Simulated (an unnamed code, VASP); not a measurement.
# Mn3GaC in two plane-wave programs, part 2 of 2

One calculation is typed for both programs; each brings its own data sets and cutoff. How far apart do they land? The cell is taken from a series of VASP runs on this material, whose earlier steps may have relaxed, scaled or displaced it; both programs get it as it stands.

VASP 6.6.1 and the unnamed code.

So far: Set-up; VASP: relaxation of cell and atoms, PBE.

## (3) the unnamed code: relaxation of cell and atoms, PBE

Level of this step: the unnamed code beside VASP: Kohn-Sham DFT, plane waves, PBE (unnamed code).

The unnamed code runs on its default PAW (the set named soft_2) files.

The same cell, functional, mesh and smearing now go to the unnamed code, which takes its cutoff from its data sets.

input.yaml

```yaml
crystal:
  lattice:
    - [3.8158351676, 0.0, 0.0]
    - [0.0, 3.8656965333, 0.0]
    - [0.0, 0.0, 3.8158351676]
  atoms:
    - { symbol: Ga, position: [0.0, 0.0, 0.0] }
    - { symbol: Mn, position: [0.5, 0.5, 0.0], spin: 4.0 }
    - { symbol: Mn, position: [0.5, 0.0, 0.5], spin: -4.0 }
    - { symbol: Mn, position: [0.0, 0.5, 0.5], spin: 4.0 }
    - { symbol: C, position: [0.5, 0.5, 0.5] }
hamiltonian:
  xc: pbe
  pseudopotentials: { kind: paw }
magnetization:
  spin_polarized: true
kpoints:
  mp_grid: { grid: [8, 8, 8] }
scf:
  occupations: { method: methfessel_paxton, width: 0.15 }
relax:
  f_tol: 0.01
  max_steps: 60
  cell: { stress_tol: 0.05 }
output:
  forces: true
  stress: true
```

Run with:

```sh
$ dft run input.yaml --threads 4 --pin off --max-ram 9216MiB --backend cpu --events-out ev --progress --plain --runs-dir out
```

Numbers of over 12 decimals in the logs are rounded to 6 here.

Log:

```text
Engine: dft, aarch64-unknown-linux-gnu
Pseudopotentials: kind: paw
Pseudopotential: Ga, paw, valence charge 13, recommended cutoff 420 eV (normal), Ga.paw
Pseudopotential: Mn, paw, valence charge 15, recommended cutoff 420 eV (normal), Mn.paw
Pseudopotential: C, paw, valence charge 4, recommended cutoff 420 eV (normal), C.paw
Functional definition: PBE
  parameter kappa = 0.804
  parameter beta = 0.066725
  exchange = pbe_x(kappa = kappa, mu = beta*pi^2/3)
  correlation = pbe_c(beta = beta)
Crystal: 5 atoms, lattice volume = 56.287 Å³
Basis set: ecut = 420 eV, 1093 PW (Γ), exchange–correlation on 54×54×54 points (8 copies of the dense FFT grid, shifted against one another)
Bands: 45, of which v1, the nominal top of the filled ones, is band 31 counted from 1 (30 counted from 0)
Symmetry: 16 space group operations
Space group: P4/mmm (ITA 123), of the structure as read, at distance tolerance 3.8e-5 Å
Magnetic group: BNS 123.339 (UNI 999), of the structure as read, at distance tolerance 3.8e-5 Å
k-points: 75 of 512
Non-local potential: Ga, projectors of the file, l = 0: 2, l = 1: 2, l = 2: 3, l = 3: 1
Non-local potential: Mn, projectors of the file, l = 0: 3, l = 1: 2, l = 2: 3, l = 3: 1
Non-local potential: C, projectors of the file, l = 0: 2, l = 1: 2, l = 2: 1
PAW form: soft (Blöchl's): semilocal exchange-correlation on the pseudo side does not see the compensation charge
PAW one-centre angular grid: Ga, 590 points (default); XC on 64 Gauss nodes
PAW one-centre angular grid: Mn, 590 points (default); XC on 64 Gauss nodes
PAW one-centre angular grid: C, 110 points (default); XC on 64 Gauss nodes
Initial density: superposition of atomic densities (chi_scale 0.1, normalization cell, long waves kept (reshape's long-wave potential 0.01 eV rms))
Starting moments: Σ|m| = 12 μB on 3 of 5 sites
Initial wavefunctions: pseudopotential atomic-orbital guess
Functional: x = pbe(κ = 0.804, μ = 0.219515), c = pbe(β = 0.066725)
SCF iter   1: F=—  HF=-15728.951225 eV  |F-HF|=—  |Δ(HF+E_count)|=         —  Δρ=6.93e-2 (↑6.93e-2 ↓6.21e-2)  dr2=7.82e0  dr2_m=9.48e-1  M=3.245 μB ∫|m|=10.167 μB  β_m=0.30  ethr=3.10e-3  ⟨swp⟩=5.5  Hψ=22991  notcnv=0  defer=94
Mixer restart at iter 1: flushing history
preconditioner: auto → Kerker (q_TF=auto, 2.773 Å⁻¹)  [metal: Δε(μ)=0.029 eV  Ē_g=12.114 eV  σ=0.150 eV  W_gap=0.11  n_scr=18 (ndim 8)  ℏωp=30.5 eV  f_vac=0.000  D(μ)=3.77/eV (n_scr^D=32)]
spin=Collinear: Kerker preconditioning applied to the charge; magnetization (m = ρ↑ − ρ↓) channel mixes plain (no charge-response kernel on spin).
SCF iter   2: F=—  HF=-15727.662561 eV  |F-HF|=—  |Δ(HF+E_count)|=    1.29e0  Δρ=3.96e-2 (↑3.94e-2 ↓3.96e-2)  dr2=2.50e0  dr2_m=4.82e-1  M=3.227 μB ∫|m|=10.057 μB  β_m=0.47  ethr=3.10e-3  ⟨swp⟩=2.3  Hψ=9658  notcnv=0  defer=854
SCF iter   3: F=—  HF=-15729.199674 eV  |F-HF|=—  |Δ(HF+E_count)|=    1.54e0  Δρ=3.09e-2 (↑2.80e-2 ↓3.09e-2)  dr2=3.78e-1  dr2_m=3.88e-1  M=3.048 μB ∫|m|=9.422 μB  β_m=0.73  ethr=3.10e-3  ⟨swp⟩=2.1  Hψ=9564  notcnv=0  defer=856
SCF iter   4: F=—  HF=-15730.135337 eV  |F-HF|=—  |Δ(HF+E_count)|=   9.36e-1  Δρ=2.58e-2 (↑2.38e-2 ↓2.58e-2)  dr2=1.97e-1  dr2_m=2.89e-1  M=2.794 μB ∫|m|=8.755 μB  β_m=0.37  ethr=6.09e-4  ⟨swp⟩=2.0  Hψ=9196  notcnv=0  defer=848
SCF iter   5: F=—  HF=-15732.017322 eV  |F-HF|=—  |Δ(HF+E_count)|=         —  Δρ=1.11e-1 (↑1.11e-1 ↓8.74e-2)  dr2=4.15e-1  dr2_m=4.96e0  M=0.655 μB ∫|m|=5.595 μB  β_m=1.00  ethr=3.18e-4  ⟨swp⟩=2.1  Hψ=10356  notcnv=0  defer=813
Mixer restart at iter 5: flushing history
SCF iter   6: F=—  HF=-15731.237826 eV  |F-HF|=—  |Δ(HF+E_count)|=   7.79e-1  Δρ=3.04e-2 (↑3.04e-2 ↓2.71e-2)  dr2=1.30e0  dr2_m=4.26e-2  M=0.653 μB ∫|m|=5.784 μB  β_m=0.87  ethr=8.06e-5  ⟨swp⟩=3.3  Hψ=15791  notcnv=0  defer=807
SCF iter   7: F=—  HF=-15731.425046 eV  |F-HF|=—  |Δ(HF+E_count)|=   1.87e-1  Δρ=4.22e-2 (↑4.22e-2 ↓2.45e-2)  dr2=1.20e0  dr2_m=1.80e-1  M=0.516 μB ∫|m|=5.229 μB  β_m=0.64  ethr=8.06e-5  ⟨swp⟩=3.7  Hψ=16926  notcnv=0  defer=793
SCF iter   8: F=—  HF=-15731.010374 eV  |F-HF|=—  |Δ(HF+E_count)|=   4.15e-1  Δρ=1.33e-2 (↑1.33e-2 ↓7.26e-3)  dr2=8.87e-2  dr2_m=2.44e-2  M=0.559 μB ∫|m|=5.399 μB  β_m=0.82  ethr=8.06e-5  ⟨swp⟩=2.9  Hψ=14379  notcnv=0  defer=826
SCF iter   9: F=—  HF=-15730.973653 eV  |F-HF|=—  |Δ(HF+E_count)|=   3.67e-2  Δρ=3.38e-3 (↑3.38e-3 ↓1.68e-3)  dr2=9.63e-3  dr2_m=5.03e-4  M=0.565 μB ∫|m|=5.425 μB  β_m=0.68  ethr=8.06e-5  ⟨swp⟩=2.0  Hψ=12042  notcnv=0  defer=826
SCF iter  10: F=—  HF=-15730.971994 eV  |F-HF|=—  |Δ(HF+E_count)|=   1.66e-3  Δρ=9.45e-4 (↑9.19e-4 ↓9.45e-4)  dr2=7.65e-4  dr2_m=2.12e-4  M=0.574 μB ∫|m|=5.422 μB  β_m=0.84  ethr=1.55e-5  ⟨swp⟩=2.0  Hψ=10251  notcnv=0  defer=826
SCF iter  11: F=—  HF=-15730.972152 eV  |F-HF|=—  |Δ(HF+E_count)|=   1.59e-4  Δρ=4.51e-4 (↑4.51e-4 ↓3.49e-4)  dr2=1.96e-4  dr2_m=3.17e-5  M=0.578 μB ∫|m|=5.423 μB  β_m=0.92  ethr=1.23e-6  ⟨swp⟩=1.8  Hψ=7310  notcnv=0  defer=826
SCF iter  12: F=—  HF=-15730.950384 eV  |F-HF|=—  |Δ(HF+E_count)|=         —  Δρ=1.14e-3 (↑1.14e-3 ↓5.59e-4)  dr2=9.25e-4  dr2_m=1.90e-4  M=0.595 μB ∫|m|=5.441 μB  β_m=0.92  ethr=3.16e-7  ⟨swp⟩=2.0  Hψ=11252  notcnv=0  defer=826
Mixer restart at iter 12: flushing history
iteration 12: the input's own smearing fills from here on; a Gaussian of 0.15 eV has filled iterations ahead of it
SCF iter  13: F=—  HF=-15730.952037 eV  |F-HF|=—  |Δ(HF+E_count)|=   1.65e-3  S|Δr|=    0.00e0  Δρ=3.90e-3 (↑3.21e-3 ↓3.90e-3)  dr2=3.15e-2  dr2_m=2.47e-4  M=0.625 μB ∫|m|=5.456 μB  β_m=0.24  ethr=3.16e-7  ⟨swp⟩=2.8  Hψ=11175  notcnv=0  defer=826  recentre
SCF iter  14: F=—  HF=-15730.950409 eV  |F-HF|=—  |Δ(HF+E_count)|=   1.63e-3  S|Δr|=    0.00e0  Δρ=1.04e-3 (↑1.04e-3 ↓5.35e-4)  dr2=1.00e-3  dr2_m=1.24e-4  M=0.596 μB ∫|m|=5.443 μB  β_m=0.07  ethr=3.16e-7  ⟨swp⟩=2.8  Hψ=11315  notcnv=0  defer=826
SCF iter  15: F=—  HF=-15730.950368 eV  |F-HF|=—  |Δ(HF+E_count)|=   4.13e-5  S|Δr|=    0.00e0  Δρ=5.58e-4 (↑5.58e-4 ↓4.62e-4)  dr2=2.06e-5  dr2_m=1.23e-4  M=0.601 μB ∫|m|=5.446 μB  β_m=0.13  ethr=3.16e-7  ⟨swp⟩=1.7  Hψ=6819  notcnv=0  defer=817
SCF iter  16: F=—  HF=-15730.950395 eV  |F-HF|=—  |Δ(HF+E_count)|=   2.70e-5  S|Δr|=    0.00e0  Δρ=3.03e-4 (↑3.03e-4 ↓3.02e-4)  dr2=3.69e-6  dr2_m=4.59e-5  M=0.604 μB ∫|m|=5.451 μB  β_m=0.29  ethr=3.32e-8  ⟨swp⟩=2.6  Hψ=10363  notcnv=0  defer=817
SCF iter  17: F=—  HF=-15730.950469 eV  |F-HF|=—  |Δ(HF+E_count)|=   7.43e-5  S|Δr|=    0.00e0  Δρ=5.77e-5 (↑4.69e-5 ↓5.77e-5)  dr2=7.64e-7  dr2_m=9.88e-7  M=0.610 μB ∫|m|=5.459 μB  β_m=0.56  ethr=5.95e-9  ⟨swp⟩=2.5  Hψ=10832  notcnv=0  defer=817
SCF iter  18: F=—  HF=-15730.950470 eV  |F-HF|=—  |Δ(HF+E_count)|=   5.88e-7  S|Δr|=    0.00e0  Δρ=4.14e-5 (↑2.24e-5 ↓4.14e-5)  dr2=5.51e-7  dr2_m=4.15e-7  M=0.611 μB ∫|m|=5.460 μB  β_m=0.73  ethr=1.23e-9  ⟨swp⟩=2.0  Hψ=9458  notcnv=0  defer=817
SCF iter  19: F=—  HF=-15730.950470 eV  |F-HF|=—  |Δ(HF+E_count)|=   4.27e-7  S|Δr|=    0.00e0  Δρ=1.83e-5 (↑1.83e-5 ↓1.10e-5)  dr2=2.12e-7  dr2_m=5.59e-8  M=0.611 μB ∫|m|=5.461 μB  β_m=0.78  ethr=8.88e-10  ⟨swp⟩=2.5  Hψ=10383  notcnv=0  defer=817
SCF iter  20: F=-15730.950470 eV  HF=-15730.950470 eV  |F-HF|=6.60e-8  |Δ(HF+E_count)|=   6.45e-8  S|Δr|=    0.00e0  Δρ=6.72e-6 (↑6.72e-6 ↓4.03e-6)  dr2=4.39e-8  dr2_m=5.46e-9  M=0.611 μB ∫|m|=5.461 μB  ethr=1.61e-10  ⟨swp⟩=4.1  Hψ=20620  notcnv=0
SCF 1 converged in 20 iterations: F = -15730.950470 eV  dr2 = 4.39e-8
  greatest PAW one-centre occupation: 1.001 electrons in one spin orbital (limit 2), on the Mn atom at site 2 (counted from 0), in its partial waves of l = 1
relax step   1: F+E_penalty+E_count = -15730.95047005 eV  Δ(F+E_penalty+E_count) = +0.000e0 eV  max|allowed force component| = 5.025e-29 eV/Å  Δτ_max = 0.0000 Å  P = -0.502 GPa  Ω = 56.287 Å³  (20 SCF iters, dr2 threshold 1.00e-7 eV, accepted)
[...]
relax step   2: F+E_penalty+E_count = -15730.95074681 eV  Δ(F+E_penalty+E_count) = -2.768e-4 eV  max|allowed force component| = 2.946e-29 eV/Å  Δτ_max = 0.0000 Å  P = -0.225 GPa  Ω = 56.200 Å³  energy of the carried Pulay correction = +8.042e-5 eV  (6 SCF iters, dr2 threshold 5.00e-7 eV, accepted)
[...]
relax step   3: F+E_penalty+E_count = -15730.95086556 eV  Δ(F+E_penalty+E_count) = -1.187e-4 eV  max|allowed force component| = 2.696e-29 eV/Å  Δτ_max = 0.0000 Å  P = -0.002 GPa  Ω = 56.129 Å³  energy of the carried Pulay correction = +1.468e-4 eV  (7 SCF iters, dr2 threshold 1.61e-7 eV, accepted)
[...]
relax step   4: F+E_penalty+E_count = -15730.95071069 eV  Δ(F+E_penalty+E_count) = +1.549e-4 eV  max|allowed force component| = 2.887e-29 eV/Å  Δτ_max = 0.0000 Å  P = -0.005 GPa  Ω = 56.129 Å³  stress off target by 7.08e-3 GPa  SCF on the basis re-selected at this cell (its energy is not comparable with the rows above)  (8 SCF iters)
basis re-selected at this cell: Δ(F+E_penalty+E_count) = +1.549e-4 eV, ΔP = -0.003 GPa vs the last step (what re-selecting the basis moved, of the pressure what is left beyond the Pulay correction that the steps carried, after the strain that the cell walked since its last selection, with what the two solves' SCF thresholds leave and, on support functions, any second-order correction that the steps lacked; it is no m [...]
SCF converged after 8 iterations
Stability not checked: this state was not tested for a lower state beside it, because cold or Methfessel-Paxton smearing, or corrected tetrahedra, fill the levels in a way that the test cannot read (fill_not_monotonic; see scf.lower_state_search)
Magnetization: 0.6130 μB (31.3065 up, 30.6935 down)
Absolute magnetization: 5.4296 μB (∫|ρ↑−ρ↓|, with the PAW one-centre terms)
Spin contamination: 2.0039 ħ² per cell (⟨S²⟩ above its minimum at these occupations)
Per-site moments (μB) at R_I (Å): [(-0.028402, 1.112074), (1.236130, 0.786355), (-1.904886, 0.796406), (1.236130, 0.786355), (-0.020939, 0.786355)]
Free energy (F): -15730.950711 eV
Harris-Foulkes:  -15730.950711 eV  (|F-HF|=3.27e-11)
Internal energy: -15730.952723 eV  (E = F + TS)
E sigma→0 (E₀):  -15730.951214 eV
Entropy (-TS):   0.002013 eV (0.403 meV/atom)
Fermi energy:    16.386158 eV
--- Per-component energies (eV) ---
  E_band       = -570.192122
  E_kinetic    = 1130.283106
  E_local      = -7025.951352  (includes V_loc(G=0)·N_el)
  E_nonlocal   = 1171.188477
  E_hartree    = 3012.082994
  E_xc         = -462.955368
  E_vxc        = -560.704640  (∫ρ·V_xc dr)
  E_paw        = -5985.122809  (= ΣΔE_a)
  E_vpaw       = -1309.173831  (= ΣTr[D̂ρ^β])
  E_aug_tail   = -0.000028  (compensation charges beyond the density's cutoff)
  E_ewald      = -7570.477743
  E_smearing   = 0.002013  (= −TS)
  E_closure    = -0.000000  (closes the sum)
  Σ components = -15730.950711   (vs F -15730.950711, Δ=0.00e0)
--- Forces (eV/Å), atoms counted from 1 ---
  atom   1  Ga     0.00000000     0.00000000    -0.00000000
  atom   2  Mn    -0.00000000     0.00000000     0.00000000
  atom   3  Mn     0.00000000     0.00000000     0.00000000
  atom   4  Mn     0.00000000     0.00000000    -0.00000000
  atom   5  C      0.00000000     0.00000000     0.00000000
  max |Σ_I F_I| component: 4.97e-29 eV/Å
--- Stress (GPa, compression-positive) ---
       -0.003500       0.000000      -0.000000
        0.000000      -0.007083       0.000000
       -0.000000       0.000000      -0.003500
  P = ⅓ Tr σ = -0.0047 GPa (-0.047 kbar)
--- Relaxed structure (3 steps of the walk, 3 accepted, 1 SCFs on fresh bases) ---
  F+E_penalty+E_count = -15730.95071069 eV   max|allowed force component| = 2.887e-29 eV/Å   (the final SCF, on the basis selected at the relaxed cell)
  cell:  # Å, volume = 56.1293 Å³
    - [3.812629, 0.0, 0]
    - [0.0, 3.861362, 0.0]
    - [0, 0.0, 3.812629]
  atoms:
    - { symbol: Ga, position: [0, 0.0, 0] }
    - { symbol: Mn, position: [0.5, 0.5, 0] }
    - { symbol: Mn, position: [0.5, 0.0, 0.5] }
    - { symbol: Mn, position: [0, 0.5, 0.5] }
    - { symbol: C, position: [0.5, 0.5, 0.5] }
```

The job ended after 29 s (4 threads of Arm Neoverse V1, shared host; peak memory 0.61 GiB).

## (4) Comparison

Known differences besides the potentials themselves: both relaxations stop at a tolerance, which leaves soft axes loose, and VASP keeps its plane-wave basis; the data sets hold 62 valence electrons in the unnamed code (default PAW (the set named soft_2) files) and 56 in VASP; the cutoff is 420 eV in the unnamed code and 520 eV in VASP; VASP leaves aspherical gradient terms in its spheres out (LASPH is not set), the unnamed code keeps them; the unnamed code adds a Pulay correction to the stress that steers its cell, VASP none; site moments are counted in spheres of each program's own size. Total energies have different zeros and are not compared.

The two programs side by side:

| quantity | unnamed code | VASP | difference |
| --- | --- | --- | --- |
| volume (Å³) | 56.13 | 56.29 | -0.28 % |
| edge a after relaxation, in the typed setting (Å) | 3.813 | 3.816 | -0.08 % |
| edge b after relaxation, in the typed setting (Å) | 3.861 | 3.866 | -0.11 % |
| total moment (μB) | 0.61 | 0.62 | -0.01 |
| moment on Mn3 (μB) | -1.91 | -2.25 | +0.34 |
| moment on Mn2 (μB) | 1.24 | 1.46 | -0.23 |
| moment on Mn4 (μB) | 1.24 | 1.46 | -0.23 |

The walks stopped with 0.00 GPa left in the unnamed code and 0.02 GPa in VASP; each walk ends within a tolerance, so the volume difference is uncertain by about these residues over the bulk modulus, most in soft cells.

## (5) Summary of results

| Quantity | Value |
| --- | --- |
| difference in volume (relaxation of cell and atoms, PBE) | -0.28 % |

What this shows: The difference in volume is -0.28 % (relaxation of cell and atoms, PBE), within the 1.2 % picked in this series as the mark of a large difference, as far as the stopping tolerances let one tell. Such differences can come from data sets, numerical settings and the points named under the comparisons, not from the functional's error against experiment.

[Lines on the potential files, build, host, timing and source positions are cut from VASP's logs without a mark.]

[Logs are printed without paths, hosts, clocks, repeated set-up lines and the standing remarks that a program may print on its own settings, such as how far it seeks lower states.]

[Hosts, paths, dates, database ids (printed as entryN), source tags and the programs' standing remarks are cut or masked in the printed files.]
